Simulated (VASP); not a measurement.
# YBRh3 (Pm-3m) in VASP: notebook, part 2 of 2

VASP 6.6.1. The steps go on from the part before.

### 4 Single point, r2SCAN (15.43 Å³/atom)

This run uses another cell than the first one, of 15.43 Å³/atom.

The input, POSCAR:

```
YBRh3
1.0
    4.2571298715      0.0000000000      0.0000000000
    0.0000000000      4.2571298715      0.0000000000
    0.0000000000      0.0000000000      4.2571298715
Y B Rh
1 1 3
Direct
    0.0000000000      0.0000000000      0.0000000000
    0.5000000000      0.5000000000      0.5000000000
    0.0000000000      0.5000000000      0.5000000000
    0.5000000000      0.0000000000      0.5000000000
    0.5000000000      0.5000000000      0.0000000000
```

The input, INCAR.step1:

```
SYSTEM = YBRh3
ALGO     = Normal         ! electronic algorithm
EDIFF    = 1E-4           ! SCF threshold, eV
ENCUT    = 520            ! plane-wave cutoff, eV
GGA      = PE             ! functional
ISMEAR   = 0              ! smearing method
LASPH    = .True.         ! aspherical terms in the spheres
LCHARG   = .False.        ! write CHGCAR
LREAL    = .False.        ! projectors in reciprocal space
LWAVE    = .True.         ! write WAVECAR
NBANDS   = 38             ! bands
NELM     = 60             ! most SCF steps
PREC     = Accurate       ! precision mode
SIGMA    = 0.1            ! smearing width, eV
```

The input, INCAR.step2:

```
SYSTEM = YBRh3
ALGO     = Normal         ! electronic algorithm
EDIFF    = 1E-7           ! SCF threshold, eV
ENCUT    = 520            ! plane-wave cutoff, eV
ISIF     = 2              ! what is computed and relaxed
ISMEAR   = 0              ! smearing method
ISTART   = 1            
LASPH    = .True.         ! aspherical terms in the spheres
LCHARG   = .False.        ! write CHGCAR
LMIXTAU  = .True.       
LREAL    = .False.        ! projectors in reciprocal space
LWAVE    = .False.        ! write WAVECAR
METAGGA  = R2SCAN         ! meta-GGA
NBANDS   = 38             ! bands
NELM     = 60             ! most SCF steps
PREC     = Accurate       ! precision mode
SIGMA    = 0.1            ! smearing width, eV
```

The input, KPOINTS:

```
k-points
0
Gamma
  8 8 8
  0 0 0
```

Potentials or basis: VASP PAW PBE potentials, release 64 (Y_sv, B, Rh_pv).

Started as:

```sh
cat potpaw_PBE.64/Y_sv/POTCAR potpaw_PBE.64/B/POTCAR potpaw_PBE.64/Rh_pv/POTCAR > POTCAR
cp INCAR.step1 INCAR
mpirun -np 1 vasp_std > vasp.out
cp INCAR.step2 INCAR
mpirun -np 1 vasp_std > vasp.out
```

OUTCAR:

```text
SYSTEM = YBRh3
   EDIFF = 1E-7
   ENCUT = 520
   ISIF = 2
   ISMEAR = 0
   ISTART = 1
   LASPH = .True.
   LREAL = .False.
   METAGGA = R2SCAN
   NELM = 60
   PREC = Accurate

 ion  position               nearest neighbor table
   1  0.000  0.000  0.000-   3 3.01   4 3.01   5 3.01   3 3.01   4 3.01   3 3.01   5 3.01   3 3.01
                             4 3.01   5 3.01   4 3.01   5 3.01
   2  0.500  0.500  0.500-   3 2.13   4 2.13   5 2.13   5 2.13   4 2.13   3 2.13
   3  0.000  0.500  0.500-   2 2.13   2 2.13   4 3.01   5 3.01   1 3.01   5 3.01   1 3.01   4 3.01
                             1 3.01   1 3.01   4 3.01   5 3.01   5 3.01   4 3.01
   4  0.500  0.000  0.500-   2 2.13   2 2.13   3 3.01   5 3.01   1 3.01   5 3.01   1 3.01   3 3.01
                             5 3.01   5 3.01   1 3.01   3 3.01   1 3.01   3 3.01
   5  0.500  0.500  0.000-   2 2.13   2 2.13   3 3.01   4 3.01   1 3.01   3 3.01   4 3.01   1 3.01
                             4 3.01   4 3.01   1 3.01   3 3.01   3 3.01   1 3.01

  LATTYP: Found a simple cubic cell.
 ALAT       =     4.2571298715

  Lattice vectors:

 A1 = (   4.2571298715,   0.0000000000,   0.0000000000)
 A2 = (   0.0000000000,   4.2571298715,   0.0000000000)
 A3 = (   0.0000000000,   0.0000000000,   4.2571298715)

Analysis of symmetry for initial positions (statically):
=====================================================================
 Subroutine PRICEL returns:
 Original cell was already a primitive cell.

 Routine SETGRP: Setting up the symmetry group for a
 simple cubic supercell.

 Subroutine GETGRP returns: Found 48 space group operations
 (whereof 48 operations were pure point group operations)
 out of a pool of 48 trial point group operations.

The static configuration has the point symmetry O_h .

Analysis of symmetry for dynamics (positions and initial velocities):
=====================================================================
 Subroutine PRICEL returns:
 Original cell was already a primitive cell.

[... 128 lines left out ...]
   ISMEAR =     0;   SIGMA  =   0.10  broadening in eV -4-tet -1-fermi 0-gaus
   EFERMI_NEDOS =   21; number of points for ismear=-14 and -15
   IALGO  =     38    algorithm
   IMIX   =      4    mixing-type and parameters
     AMIX     =   0.40;   BMIX     =  1.00
     AMIX_MAG =   1.60;   BMIX_MAG =  1.00
  volume/ion in A,a.u.               =      15.43       104.13
  Fermi-wavevector in a.u.,A,eV,Ry     =   1.497069  2.829051 30.493606  2.241217
  Thomas-Fermi vector in A             =   2.609005
   LORBIT       =      0    0 simple, 1 ext, 2 COOP (PROOUT), +10 PAW based schemes
   METAGGA = R2SCAN    functional components
   LHFCALC =     F    Hartree Fock is set to
   AEXX    =    0.0000 exact exchange contribution
   IVDW    =     0    specifies the selected vdW correction
   LEPSILON=     F    determine dielectric tensor
   LRPA    =     F    only Hartree local field effects (RPA)
 non-spin polarized calculation
 Gauss-broadening in eV      SIGMA  =   0.10
  energy-cutoff  :      520.00
  volume of cell :       77.15
 maximum number of plane-waves:      2103
 NGX is ok and might be reduce to    32
   NGX = 15   NGY = 15   NGZ = 15

 number of electron      58.9999970 magnetization

 Free energy of the ion-electron system (eV)
  ---------------------------------------------------
  ext. energy  EPLUGINS =         0.00000000
  ---------------------------------------------------
  free energy    TOTEN  =      -104.08788049 eV

  energy without entropy =     -104.06629656  energy(sigma->0) =     -104.07708852

 E-fermi :   7.6387     XC(G=0): -13.2886

 val. band max:        7.6382465060   @ k =   0.5000   0.5000   0.3750
 cond. band min:       7.6596251221   @ k =   0.5000   0.1250   0.0000
 fundamental gap:      0.0213786161
 Fermi energy:         7.6386535201

 k-point     1 :       0.0000    0.0000    0.0000
  band No.  band energies     occupation
      1     -40.0720      2.00000
      2     -40.0720      2.00000
      3     -40.0720      2.00000
      4     -39.6074      2.00000
      5     -39.6074      2.00000
      6     -39.6074      2.00000
[... 973 lines left out ...]
     37      13.0610      0.00000
     38      13.9429      0.00000

 [... further k-points ...]
[... 5 lines left out ...]
  --------------------------------------------------------------------------------------
  -------------------------------------------------------------------------------------
  Total       -4.6562059     -4.6562059     -4.6562059     -0.0000000     -0.0000000     -0.0000000
  in kB      -96.6923387    -96.6923387    -96.6923387     -0.0000000     -0.0000000     -0.0000000
  external PRESSURE =     -96.6923387 kB  Pullay stress =       0.0000000 kB

 VOLUME and BASIS-vectors are now :
 -----------------------------------------------------------------------------
  energy-cutoff  :      520.00
  volume of cell :       77.15
      direct lattice vectors                 reciprocal lattice vectors
     4.257129872  0.000000000  0.000000000     0.234900045  0.000000000  0.000000000
     0.000000000  4.257129872  0.000000000     0.000000000  0.234900045  0.000000000
     0.000000000  0.000000000  4.257129872     0.000000000  0.000000000  0.234900045

 POSITION                                       TOTAL-FORCE (eV/Angst)
 -----------------------------------------------------------------------------------
      0.00000      0.00000      0.00000         0.000000      0.000000      0.000000
      2.12856      2.12856      2.12856         0.000000      0.000000      0.000000
      0.00000      2.12856      2.12856         0.000000      0.000000      0.000000
      2.12856      0.00000      2.12856         0.000000      0.000000      0.000000
      2.12856      2.12856      0.00000         0.000000      0.000000      0.000000
 -----------------------------------------------------------------------------------
    total drift:                                0.000000     -0.000000     -0.000000

  FREE ENERGIE OF THE ION-ELECTRON SYSTEM (eV)
  ---------------------------------------------------
  free  energy   TOTEN  =      -104.0878804852 eV

  energy  without entropy=     -104.0662965599  energy(sigma->0) =     -104.07708852
```

OSZICAR.step1:

```text
N       E                     dE             d eps       ncg     rms          rms(c)
DAV:   1     0.629867571867E+03    0.62987E+03   -0.35134E+04  2668   0.167E+03
DAV:   2    -0.162957892852E+02   -0.64616E+03   -0.62823E+03  2840   0.501E+02
DAV:   3    -0.405834042305E+02   -0.24288E+02   -0.23748E+02  3290   0.950E+01
DAV:   4    -0.415185613632E+02   -0.93516E+00   -0.93136E+00  3664   0.136E+01
DAV:   5    -0.415337199616E+02   -0.15159E-01   -0.15153E-01  3252   0.164E+00    0.386E+01
DAV:   6    -0.391648064323E+02    0.23689E+01   -0.12995E+01  2956   0.215E+01    0.166E+01
DAV:   7    -0.389239549809E+02    0.24085E+00   -0.36419E+00  3044   0.113E+01    0.167E+01
DAV:   8    -0.387599937673E+02    0.16396E+00   -0.81972E-01  3272   0.530E+00    0.523E+00
DAV:   9    -0.387598207083E+02    0.17306E-03   -0.36978E-02  3406   0.105E+00    0.681E-01
DAV:  10    -0.387577792235E+02    0.20415E-02   -0.81402E-03  2868   0.519E-01    0.254E-01
DAV:  11    -0.387578331484E+02   -0.53925E-04   -0.12211E-03  3022   0.162E-01    0.158E-01
DAV:  12    -0.387578102784E+02    0.22870E-04   -0.67233E-05  1744   0.478E-02
   1 F= -.38757810E+02 E0= -.38746683E+02  d E =-.222536E-01
```

Run time: 5.1 min. Hardware: 1 thread of Oxide Virtual Turin-like, shared host; peak memory 0.23 GiB.

Results:

```yaml
Free_energy: -104.0879 eV
Pressure: -9.7 GPa
Band_gap_on_the_k_mesh: zero (an odd number of electrons rules out a gap without spin polarisation)
```

Caveat: the cell stands under tension; the PAW data sets were made with another functional, which shifts forces and pressure a little.

### 5 Single point, r2SCAN (16.01 Å³/atom)

This run uses another cell than the first one, of 16.01 Å³/atom.

POSCAR, as its differences from that of step 4:

```diff
@@ -2,5 +2,5 @@
 1.0
-    4.2571298715      0.0000000000      0.0000000000
-    0.0000000000      4.2571298715      0.0000000000
-    0.0000000000      0.0000000000      4.2571298715
+    4.3100188804      0.0000000000      0.0000000000
+    0.0000000000      4.3100188804      0.0000000000
+    0.0000000000      0.0000000000      4.3100188804
 Y B Rh
```

The input, INCAR.step1:

```
ALGO = Normal
EDIFF = 1E-4
ENCUT = 520
GGA = PE
ISMEAR = 0
LASPH = True
LCHARG = False
LREAL = False
LWAVE = True
NBANDS = 38
NELM = 60
PREC = Accurate
SIGMA = 0.1
```

The input, INCAR.step2:

```
ALGO = Normal
EDIFF = 1E-6
ENCUT = 520
ISIF = 2
ISMEAR = 0
ISTART = 1
LASPH = True
LCHARG = False
LMIXTAU = True
LREAL = False
LWAVE = False
METAGGA = R2SCAN
NBANDS = 38
NELM = 60
PREC = Accurate
SIGMA = 0.1
```

The input, KPOINTS:

```
k-points
0
Gamma
  8 8 8
```

Started as:

```sh
cat potpaw_PBE.64/Y_sv/POTCAR potpaw_PBE.64/B/POTCAR potpaw_PBE.64/Rh_pv/POTCAR > POTCAR
cp INCAR.step1 INCAR
mpirun -np 1 vasp_std > vasp.out
cp INCAR.step2 INCAR
mpirun -np 1 vasp_std > vasp.out
```

It took 7 min on 1 thread of Oxide Virtual Turin-like, shared host; peak memory 0.23 GiB.

The run converged. Its results:

```
Free energy            : -103.8654 eV
Pressure               : -14.8 GPa
Band gap on the k mesh : zero (an odd number of electrons rules out a gap without spin polarisation)
```

Levels at points of the mesh, in eV from the Fermi level:
```tsv
k point	band 27	band 28	band 29	band 30	band 31	band 32
(0.00, 0.00, 0.00)	-0.58	-0.58	0.22	0.26	0.26	0.26
(0.50, 0.00, 0.00)	-1.12	-1.12	-0.67	0.26	1.87	1.87
(0.50, 0.50, 0.00)	-1.26	-0.99	-0.88	-0.34	1.40	1.40
(0.50, 0.50, 0.50)	0.10	0.10	0.10	1.43	1.43	1.43
```

Caveat: the cell stands under tension; the PAW data sets were made with another functional, which shifts forces and pressure a little.

### 6 The runs side by side

```csv
cell,gap on the mesh (eV),pressure (GPa)
"a = 4.175 Å, 5 atoms",none,0.4
"a = 4.217 Å, 5 atoms",none,-5.0
"a = 4.257 Å, 5 atoms",none,-9.7
"a = 4.310 Å, 5 atoms",none,-14.8
```

Alike in all rows: task single point; level r2SCAN; potentials or basis VASP PAW PBE potentials, release 64 (Y_sv, B, Rh_pv); no spin polarisation; k mesh 8 × 8 × 8; cutoff (eV) 520; smearing gaussian 0.1 eV.

Caveats: the PAW data sets were made with another functional, which shifts forces and pressure a little; the cell stands under tension (at least some runs).

Absolute energies hang on the potentials; compare differences alone.

The gap in the log of VASP goes by the Fermi energy; the results here count the filled bands.